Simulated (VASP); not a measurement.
# CeO2 with LDA + U: from relaxation to properties

How well does LDA + U reproduce what experiment finds for CeO2? The cell is relaxed first, and properties follow on it. The steps: magnetic order: ferromagnetic, magnetic order: antiferromagnetic, q = (0, 0, 1/2), magnetic order: antiferromagnetic, q = (1/2, 1/2, 0), the orders side by side, relaxing cell and atoms (LDA + U), density, ELF and potential (LDA + U), band structure (LDA + U), total and projected DOS (LDA + U), zone-centre phonons (LDA + U), volume scan with LDA + U, fit for LDA + U, optical spectrum (LDA + U), independent-particle dielectric function (LDA + U), core levels (LDA + U) and bands along the symmetry lines (LDA + U + SOC). The start is a cell from a database of measured crystal structures.

Program: VASP 6.6.1. Level of theory: LDA, DFT+U (Ce f 7 eV), spin-polarised from a ferromagnetic start (one magnetic atom a cell); plane waves and PAW (Ce, O), in the first sound run; inputs show where later runs differ. Results are calculated unless marked as measured.

**Measured values to reproduce.**

“New synchrotron powder diffraction facility for long-duration experiments” (2017, pmc:5294393) reports for CeO2, cubic fluorite, by synchrotron X-ray powder diffraction, refinement (NIST standard powder, 100 micrometre thin sample, 25 keV beam): lattice constant a (cubic a, average of weekly measurements over 17 weeks) 5.41168 ± 2e-05 Å [Average of repeated refinements on a certified reference powder (certified a = 5.41165 …].

For CeO2, fluorite (bulk crystal, 300 K), “Atomistic and experimental study on thermal conductivity of bulk and porous cerium dioxide” (2019, pmc:6474893) quotes earlier work: bulk modulus (bulk modulus, quoted experiment) 204 GPa.

For CeO2, cubic fluorite (pure ceria, literature value), “Phase-Assisted Tailored Conductivity of Doped Ceria Electrolytes to Boost SOFC Performance” (2023, pmc:10450644) quotes earlier work: Raman mode (F2g) 462 cm⁻¹ [literature value quoted for comparison; another report gives 465 cm-1; position depends …].

## (1) The starting structure

The structure is cubic, space group Fm-3m (No. 225). Conventional cell: a = 5.407 Å, b = 5.407 Å, c = 5.407 Å, α = 90.00°, β = 90.00°, γ = 90.00°. Nearest to Ce lie 8 O at 2.34 Å. Nearest to O lie 4 Ce at 2.34 Å. Farther neighbours and most contacts between anions are not listed.

## (2) Magnetic order: ferromagnetic

The properties of a magnet depend on its order, so a few collinear patterns are compared first on the cell as listed, beginning with all moments parallel. LDA, the lowest rung, knows the local density alone. A Hubbard U penalises fractional filling of the localised shell, which semilocal functionals favour.

Input file INCAR:

```
SYSTEM = CeO2
PREC = Accurate
ENCUT = 520
EDIFF = 1E-06
NELM = 150
ISMEAR = 0
SIGMA = 0.05
LREAL = .FALSE.
ALGO = Normal
GGA = CA
NBANDS = 20
ISPIN = 2
MAGMOM = 1 0 0
LDAU = .TRUE.
LDAUTYPE = 2
LDAUL = 3 -1
LDAUU = 7 0
LDAUJ = 0 0
LDAUPRINT = 1
LASPH = .TRUE.
LMAXMIX = 6
AMIX = 0.2
BMIX = 1E-04
AMIX_MAG = 0.8
BMIX_MAG = 1E-04
LORBIT = 11
LWAVE = .FALSE.
LCHARG = .FALSE.
KPAR = 8
ISIF = 2
```

Input file POSCAR:

```
CeO2
1.0
    0.0000000000      2.7036500000      2.7036500000
    2.7036500000      0.0000000000      2.7036500000
    2.7036500000      2.7036500000      0.0000000000
Ce O
1 2
Direct
    0.0000000000      0.0000000000      0.0000000000
    0.2500000000      0.2500000000      0.2500000000
    0.7500000000      0.7500000000      0.7500000000
```

Input file KPOINTS:

```
Automatic mesh
0
Gamma
7 7 7
0 0 0
```

Potentials, in the order of the species: Ce and O (LDA family, release 64).

Run with:

```
$ mpirun -np 8 vasp_std
```

Output:

```text
[banner, memory and clock lines left out]
running    8 mpi-ranks, on    1 nodes
 distrk:  each k-point on    1 cores,    8 groups
 distr:  one band on    1 cores,    1 groups

 POSCAR found type information on POSCAR CeO
 POSCAR found :  2 types and       3 ions
|                                                                             |
|           W    W    AA    RRRRR   N    N  II  N    N   GGGG   !!!           |
|           W    W   A  A   R    R  NN   N  II  NN   N  G    G  !!!           |
|           W    W  A    A  R    R  N N  N  II  N N  N  G       !!!           |
|           W WW W  AAAAAA  RRRRR   N  N N  II  N  N N  G  GGG   !            |
|           WW  WW  A    A  R   R   N   NN  II  N   NN  G    G                |
|           W    W  A    A  R    R  N    N  II  N    N   GGGG   !!!           |
|                                                                             |
|     For optimal performance we recommend to set                             |
|       NCORE = 2 up to number-of-cores-per-socket                            |
|     NCORE specifies how many cores store one orbital (NPAR=cpu/NCORE).      |
|     This setting can greatly improve the performance of VASP for DFT.       |
|     The default, NCORE=1 might be grossly inefficient on modern             |
|     multi-core architectures or massively parallel machines. Do your        |
|     Unfortunately you need to use the default for GW and RPA                |
|     calculations (for HF NCORE is supported but not extensively tested      |
|     yet).                                                                   |
|                                                                             |

 LDA part: xc-table for (Slater(with rela. corr.)+CA(PZ))
 , standard interpolation
 POSCAR, INCAR and KPOINTS ok, starting setup
 FFT: planning ... GRIDC
 FFT: planning ... GRID_SOFT
 FFT: planning ... GRID
 WAVECAR not read
 entering main loop
       N       E                     dE             d eps       ncg     rms          rms(c)
DAV:   1     0.248675180447E+03    0.24868E+03   -0.11063E+04  1624   0.145E+03
DAV:   2     0.476319525992E+01   -0.24391E+03   -0.20837E+03  2004   0.286E+02
DAV:   3    -0.318904220056E+02   -0.36654E+02   -0.34646E+02  1820   0.135E+02
DAV:   4    -0.330724891055E+02   -0.11821E+01   -0.11800E+01  2560   0.227E+01
DAV:   5    -0.331329662095E+02   -0.60477E-01   -0.60461E-01  2476   0.409E+00    0.857E+02
DAV:   6    -0.269995758563E+02    0.61334E+01   -0.13578E+01  2512   0.247E+01    0.718E+02
DAV:   7    -0.823736475942E+02   -0.55374E+02   -0.44756E+02  2416   0.751E+01    0.799E+02
DAV:   8    -0.191997352754E+03   -0.10962E+03   -0.33711E+01  2684   0.510E+01    0.302E+03
DAV:   9    -0.123923416384E+03    0.68074E+02   -0.66645E+01  2476   0.465E+01    0.183E+03
DAV:  10    -0.114388836814E+03    0.95346E+01   -0.15706E+00  2068   0.879E+00    0.164E+03
DAV:  11    -0.387564663716E+02    0.75632E+02   -0.86140E+01  2472   0.373E+01    0.342E+02
DAV:  12    -0.256608006576E+02    0.13096E+02   -0.55995E+01  2944   0.567E+01    0.372E+02
DAV:  13    -0.263920786742E+02   -0.73128E+00   -0.60998E+00  2244   0.156E+01    0.407E+02
DAV:  14    -0.260791179993E+02    0.31296E+00   -0.56746E-01  2512   0.611E+00    0.304E+02
DAV:  15    -0.262167762900E+02   -0.13766E+00   -0.19917E-01  2448   0.385E+00    0.361E+02
DAV:  16    -0.258477663030E+02    0.36901E+00   -0.58075E-01  2232   0.547E+00    0.271E+02
DAV:  17    -0.258473047893E+02    0.46151E-03   -0.16088E-02  1916   0.863E-01    0.274E+02
DAV:  18    -0.258479036757E+02   -0.59889E-03   -0.13687E-03  2936   0.163E-01    0.274E+02
DAV:  19    -0.258165989839E+02    0.31305E-01   -0.44524E-01  2268   0.449E+00    0.247E+02
DAV:  20    -0.258663700263E+02   -0.49771E-01   -0.30439E-02  2320   0.140E+00    0.229E+02
DAV:  21    -0.258646219090E+02    0.17481E-02   -0.17900E-03  2296   0.221E-01    0.230E+02
DAV:  22    -0.258530333299E+02    0.11589E-01   -0.85739E-02  1772   0.249E+00    0.275E+02
DAV:  23    -0.259991402720E+02   -0.14611E+00   -0.12500E-01  1896   0.241E+00    0.310E+02
DAV:  24    -0.261311438194E+02   -0.13200E+00   -0.12402E-01  2036   0.239E+00    0.352E+02
DAV:  25    -0.261757519846E+02   -0.44608E-01   -0.29086E-02  2272   0.112E+00    0.360E+02
DAV:  26    -0.262280289228E+02   -0.52277E-01   -0.66100E-02  2172   0.203E+00    0.349E+02
DAV:  27    -0.264889745689E+02   -0.26095E+00   -0.52191E-01  2364   0.639E+00    0.246E+02
DAV:  28    -0.267181162411E+02   -0.22914E+00   -0.15148E-01  2844   0.311E+00    0.156E+02
DAV:  29    -0.268149525877E+02   -0.96836E-01   -0.11634E-02  2240   0.891E-01    0.104E+02
DAV:  30    -0.268514252370E+02   -0.36473E-01   -0.91444E-03  2140   0.703E-01    0.456E+01
[...]
DAV:  49    -0.261768711009E+02   -0.21513E-02   -0.20495E-03  2124   0.284E-01    0.305E+01
DAV:  50    -0.261788692335E+02   -0.19981E-02   -0.19587E-03  2312   0.395E-01    0.171E+01
DAV:  51    -0.261798077185E+02   -0.93848E-03   -0.66470E-03  1608   0.972E-01    0.955E+00
DAV:  52    -0.261802149905E+02   -0.40727E-03   -0.39766E-03  1880   0.827E-01    0.412E+00
DAV:  53    -0.261801222840E+02    0.92706E-04   -0.79732E-04  2180   0.297E-01    0.146E+00
DAV:  54    -0.261803001097E+02   -0.17783E-03   -0.73317E-05  2244   0.618E-02    0.126E+00
DAV:  55    -0.261805348670E+02   -0.23476E-03   -0.29318E-04  2336   0.888E-02    0.288E-01
DAV:  56    -0.261805427964E+02   -0.79293E-05   -0.39618E-05  1888   0.626E-02    0.416E-01
DAV:  57    -0.261805498973E+02   -0.71010E-05   -0.42371E-05  1680   0.811E-02    0.578E-01
DAV:  58    -0.261805529463E+02   -0.30489E-05   -0.37970E-06  2128   0.111E-02    0.530E-01
DAV:  59    -0.261805556420E+02   -0.26957E-05   -0.16306E-05  1564   0.214E-02    0.171E-01
DAV:  60    -0.261805554764E+02    0.16553E-06   -0.78429E-07  1064   0.794E-03
   1 F= -.26180555E+02 E0= -.26180555E+02  d E =-.295252E-23  mag=     0.0000
```

The job ended after 56 s (8 MPI ranks of Intel Xeon Platinum 8488C (Sapphire Rapids), shared host; peak memory 1.7 GiB; 7 min of CPU time).

The logs omit lines about the potential files and the build; timing stands in the text.

From OUTCAR (step 2):

```text
ion  position               nearest neighbor table
   1  0.000  0.000  0.000-   3 2.34   3 2.34   3 2.34   2 2.34   3 2.34   2 2.34   2 2.34   2 2.34

  LATTYP: Found a face centered cubic cell.
 ALAT       =     5.4073000000

 Subroutine GETGRP returns: Found 48 space group operations
 (whereof 48 operations were pure point group operations)

The static configuration has the point symmetry O_h .

 Found     20 irreducible k-points:

   k-points           NKPTS =     20   k-points in BZ     NKDIM =     20   number of bands    NBANDS=     20

   dimension x,y,z NGX =    28 NGY =   28 NGZ =   28
   dimension x,y,z NGXF=    56 NGYF=   56 NGZF=   56

   ENCUT  =  520.0 eV  38.22 Ry    6.18 a.u.   7.11  7.11  7.11*2*pi/ulx,y,z

   NELECT =      24.0000    total number of electrons

 k-points in reciprocal lattice and weights: Automatic mesh
   0.00000000  0.00000000  0.00000000       0.003
   0.14285714  0.00000000  0.00000000       0.023
   0.28571429  0.00000000  0.00000000       0.023
   0.42857143  0.00000000  0.00000000       0.023
   0.14285714  0.14285714  0.00000000       0.017
   0.28571429  0.14285714  0.00000000       0.070
   0.42857143  0.14285714  0.00000000       0.070
  -0.42857143  0.14285714  0.00000000       0.070
  -0.28571429  0.14285714  0.00000000       0.070
[...]
-0.42857143  0.42857143  0.14285714       0.070
  -0.28571429  0.42857143  0.14285714       0.070

atom =   1  type =  1  l = 3

 onsite density matrix

spin component  1

  0.0352 -0.0000  0.0085 -0.0000  0.0000 -0.0000  0.0000
 -0.0000  0.1344  0.0000  0.0000  0.0000  0.0000 -0.0000
  0.0085  0.0000  0.0309 -0.0000  0.0000 -0.0000  0.0000
 -0.0000  0.0000 -0.0000  0.0418  0.0000 -0.0000  0.0000
  0.0000  0.0000  0.0000  0.0000  0.0309  0.0000 -0.0085
 -0.0000  0.0000 -0.0000 -0.0000  0.0000  0.0243  0.0000
  0.0000 -0.0000  0.0000  0.0000 -0.0085  0.0000  0.0352

spin component  2

  0.0353 -0.0000  0.0085 -0.0000  0.0000 -0.0000  0.0000
 -0.0000  0.1345  0.0000  0.0000  0.0000  0.0000 -0.0000
  0.0085  0.0000  0.0309 -0.0000  0.0000 -0.0000  0.0000
 -0.0000  0.0000 -0.0000  0.0418  0.0000 -0.0000  0.0000
  0.0000  0.0000  0.0000  0.0000  0.0309  0.0000 -0.0085
 -0.0000  0.0000 -0.0000 -0.0000  0.0000  0.0243  0.0000
  0.0000 -0.0000  0.0000  0.0000 -0.0085  0.0000  0.0353

 occupancies and eigenvectors

  o =  0.0243  v =  0.0000  0.0000 -0.0000 -0.0000  0.0000 -1.0000  0.0000  0.0000  0.0000  0.0000  0.0000  0.0000  0.0000  0.0000      0.0000  0.0000  0.0000  0.0000  0.0000  0.0000  0.0000  0.0000  0.0000  0.0000  0.0000  0.0000  0.0000  0.0000
  o =  0.0243  v =  0.0051 -0.0000 -0.0065 -0.0000  0.7905  0.0000  0.6124  0.0000  0.0000  0.0000  0.0000  0.0000  0.0000  0.0000      0.0000  0.0000  0.0000  0.0000  0.0000  0.0000  0.0000  0.0000  0.0000  0.0000  0.0000  0.0000  0.0000  0.0000
  o =  0.0243  v = -0.6124 -0.0000  0.7905  0.0000  0.0065 -0.0000  0.0051  0.0000  0.0000  0.0000  0.0000  0.0000  0.0000  0.0000      0.0000  0.0000  0.0000  0.0000  0.0000  0.0000  0.0000  0.0000  0.0000  0.0000  0.0000  0.0000  0.0000  0.0000
  o =  0.0243  v =  0.0000  0.0000  0.0000  0.0000  0.0000  0.0000  0.0000  0.0000  0.0000 -0.0000 -0.0000  0.0000 -1.0000  0.0000      0.0000  0.0000  0.0000  0.0000  0.0000  0.0000  0.0000  0.0000  0.0000  0.0000  0.0000  0.0000  0.0000  0.0000
  o =  0.0243  v =  0.0000  0.0000  0.0000  0.0000  0.0000  0.0000  0.0000  0.0050 -0.0000 -0.0064 -0.0000  0.7905  0.0000  0.6124      0.0000  0.0000  0.0000  0.0000  0.0000  0.0000  0.0000  0.0000  0.0000  0.0000  0.0000  0.0000  0.0000  0.0000
  o =  0.0243  v =  0.0000  0.0000  0.0000  0.0000  0.0000  0.0000  0.0000 -0.6124 -0.0000  0.7905  0.0000  0.0064 -0.0000  0.0050      0.0000  0.0000  0.0000  0.0000  0.0000  0.0000  0.0000  0.0000  0.0000  0.0000  0.0000  0.0000  0.0000  0.0000
  o =  0.0418  v =  0.0000 -0.0000  0.0000  1.0000 -0.0000 -0.0000  0.0000  0.0000  0.0000  0.0000  0.0000  0.0000  0.0000  0.0000      0.0000  0.0000  0.0000  0.0000  0.0000  0.0000  0.0000  0.0000  0.0000  0.0000  0.0000  0.0000  0.0000  0.0000
  o =  0.0418  v = -0.7902  0.0000 -0.6121  0.0000 -0.0180  0.0000  0.0233  0.0000  0.0000  0.0000  0.0000  0.0000  0.0000  0.0000      0.0000  0.0000  0.0000  0.0000  0.0000  0.0000  0.0000  0.0000  0.0000  0.0000  0.0000  0.0000  0.0000  0.0000
  o =  0.0418  v = -0.0233 -0.0000 -0.0180  0.0000  0.6121  0.0000 -0.7902  0.0000  0.0000  0.0000  0.0000  0.0000  0.0000  0.0000      0.0000  0.0000  0.0000  0.0000  0.0000  0.0000  0.0000  0.0000  0.0000  0.0000  0.0000  0.0000  0.0000  0.0000
  o =  0.0418  v =  0.0000  0.0000  0.0000  0.0000  0.0000  0.0000  0.0000 -0.0000  0.0000 -0.0000 -1.0000  0.0000  0.0000 -0.0000      0.0000  0.0000  0.0000  0.0000  0.0000  0.0000  0.0000  0.0000  0.0000  0.0000  0.0000  0.0000  0.0000  0.0000
  o =  0.0418  v =  0.0000  0.0000  0.0000  0.0000  0.0000  0.0000  0.0000  0.7902 -0.0000  0.6121 -0.0000  0.0178 -0.0000 -0.0230      0.0000  0.0000  0.0000  0.0000  0.0000  0.0000  0.0000  0.0000  0.0000  0.0000  0.0000  0.0000  0.0000  0.0000
  o =  0.0418  v =  0.0000  0.0000  0.0000  0.0000  0.0000  0.0000  0.0000 -0.0230 -0.0000 -0.0178  0.0000  0.6121  0.0000 -0.7902      0.0000  0.0000  0.0000  0.0000  0.0000  0.0000  0.0000  0.0000  0.0000  0.0000  0.0000  0.0000  0.0000  0.0000
  o =  0.1344  v =  0.0000 -1.0000 -0.0000 -0.0000 -0.0000 -0.0000  0.0000  0.0000  0.0000  0.0000  0.0000  0.0000  0.0000  0.0000      0.0000  0.0000  0.0000  0.0000  0.0000  0.0000  0.0000  0.0000  0.0000  0.0000  0.0000  0.0000  0.0000  0.0000
  o =  0.1345  v =  0.0000  0.0000  0.0000  0.0000  0.0000  0.0000  0.0000  0.0000 -1.0000 -0.0000 -0.0000 -0.0000 -0.0000  0.0000      0.0000  0.0000  0.0000  0.0000  0.0000  0.0000  0.0000  0.0000  0.0000  0.0000  0.0000  0.0000  0.0000  0.0000

 average (electrostatic) potential at core
       1 -77.8610       2 -68.6843       3 -68.6843

 E-fermi :   5.7399

 spin component 1
 k-point     1 :       0.0000    0.0000    0.0000
  band No.  band energies     occupation
    ...
      8       1.2504      1.00000
      9       1.2504      1.00000
     10       4.9848      1.00000
     11       4.9848      1.00000
     12       4.9848      1.00000
     13       8.1217      0.00000
     14       8.6102      0.00000
     15       8.6102      0.00000
     16       8.6102      0.00000
     17       8.9722      0.00000
    ...

 k-point     2 :       0.1429    0.0000    0.0000
  band No.  band energies     occupation
    ...
      8       1.4475      1.00000
      9       1.7965      1.00000
     10       4.7350      1.00000
     11       4.8500      1.00000
     12       4.8500      1.00000
     13       8.1414      0.00000
     14       8.5735      0.00000
     15       8.5735      0.00000
     16       8.6120      0.00000
     17       8.8288      0.00000
    ...

 k-point     3 :       0.2857    0.0000    0.0000
  band No.  band energies     occupation
    ...
      8       1.8564      1.00000
      9       2.9842      1.00000
     10       4.3304      1.00000
     11       4.6656      1.00000
     12       4.6656      1.00000
     13       8.1748      0.00000
     14       8.4788      0.00000
     15       8.4788      0.00000
     16       8.5593      0.00000
     17       8.6160      0.00000
    ...

 k-point     4 :       0.4286    0.0000    0.0000
  band No.  band energies     occupation
    ...
      8       2.1142      1.00000
      9       3.8767      1.00000
     10       4.1335      1.00000
     11       4.6790      1.00000
     12       4.6790      1.00000
     13       8.0264      0.00000
     14       8.4245      0.00000
     15       8.4245      0.00000
     16       8.5362      0.00000
     17       8.6191      0.00000
    ...

 k-point     5 :       0.1429    0.1429    0.0000
  band No.  band energies     occupation
    ...
      8       1.5929      1.00000
      9       1.8661      1.00000
     10       4.0409      1.00000
     11       5.1148      1.00000
     12       5.1148      1.00000
     13       8.1511      0.00000
     14       8.5307      0.00000
     15       8.6131      0.00000
     16       8.6131      0.00000
     17       8.7264      0.00000
    ...

 k-point     6 :       0.2857    0.1429    0.0000
  band No.  band energies     occupation
    ...
      8       2.0079      1.00000
      9       2.8292      1.00000
     10       3.4072      1.00000
     11       5.0512      1.00000
     12       5.0865      1.00000
     13       8.2053      0.00000
     14       8.4487      0.00000
     15       8.5178      0.00000
     16       8.6058      0.00000
     17       8.6859      0.00000
    ...

  Total        0.4736276      0.4736276      0.4736276      0.0000000      0.0000000     -0.0000000
  in kB       19.1984498     19.1984498     19.1984498      0.0000000      0.0000000     -0.0000000
  external PRESSURE =      19.1984498 kB  Pullay stress =       0.0000000 kB

  energy-cutoff  :      520.00
  volume of cell :       39.53
      direct lattice vectors                 reciprocal lattice vectors
     0.000000000  2.703650000  2.703650000    -0.184935180  0.184935180  0.184935180
     2.703650000  0.000000000  2.703650000     0.184935180 -0.184935180  0.184935180
     2.703650000  2.703650000  0.000000000     0.184935180  0.184935180 -0.184935180

 POSITION                                       TOTAL-FORCE (eV/Angst)
 -----------------------------------------------------------------------------------
      0.00000      0.00000      0.00000         0.000000      0.000000      0.000000
      1.35183      1.35183      1.35183        -0.000000     -0.000000     -0.000000
      4.05548      4.05548      4.05548         0.000000      0.000000      0.000000
 -----------------------------------------------------------------------------------
    total drift:                                0.000000      0.000000      0.000000

  FREE ENERGIE OF THE ION-ELECTRON SYSTEM (eV)
  ---------------------------------------------------
  free  energy   TOTEN  =       -26.1805554764 eV

  energy  without entropy=      -26.1805554764  energy(sigma->0) =      -26.18055548

 total charge
# of ion       s       p       d       f       tot
--------------------------------------------------
    1        2.016   5.823   1.014   0.655   9.508
    2        1.562   3.455   0.000   0.000   5.017
    3        1.562   3.455   0.000   0.000   5.017
--------------------------------------------------
tot          5.140  12.734   1.014   0.655  19.543

 magnetization (x)
# of ion       s       p       d       f       tot
--------------------------------------------------
    1       -0.000   0.000  -0.000  -0.000  -0.000
    2        0.000   0.000   0.000   0.000   0.000
    3        0.000   0.000   0.000   0.000   0.000
--------------------------------------------------
tot         -0.000   0.000  -0.000  -0.000   0.000

[... 6 further parts left out ...]
```

The gap is read on the k-mesh alone, so it is an upper bound where the band edges lie off the mesh. DFT+U on an f shell has many metastable occupations, and no search among them was made.

This step gave:

| Item | Value |
| --- | --- |
| SCF cycles | 60 |
| electrons | 24 |
| bands | 20 |
| irreducible k-points | 20 |
| symmetry operations | 48 |
| free energy (TOTEN) | -26.18 eV |
| Fermi energy | 5.740 eV |
| pressure | 1.920 GPa |
| metallic | no |
| valence top at k | -0.2857, 0.2857, 0 |
| conduction bottom at k | 0.4286, 0, 0 |
| least direct gap at k | -0.2857, 0.2857, 0 |
| gap on the k-mesh | 2.630 eV |
| least direct gap on the k-mesh | 2.813 eV |

The spin moment in the PAW sphere vanishes on all atoms.

The moments fall under 0.1 μB, and the mesh shows a gap of 2.63 eV.

(Continued in part 2 of 16.)

[Lines on the potential files, build, host, timing and source positions are cut from VASP's logs without a mark.]

[Logs are printed without paths, hosts, clocks, repeated set-up lines and the standing remarks that a program may print on its own settings, such as how far it seeks lower states.]

[Hosts, paths, dates, database ids (printed as entryN), source tags and the programs' standing remarks are cut or masked in the printed files.]

[A measured line is paired with the nearest computed mode of its activity, which favours agreement.]

[In band tables of VASP the shares of atoms and orbitals are scaled to a sum of 1 inside the atoms' spheres.]
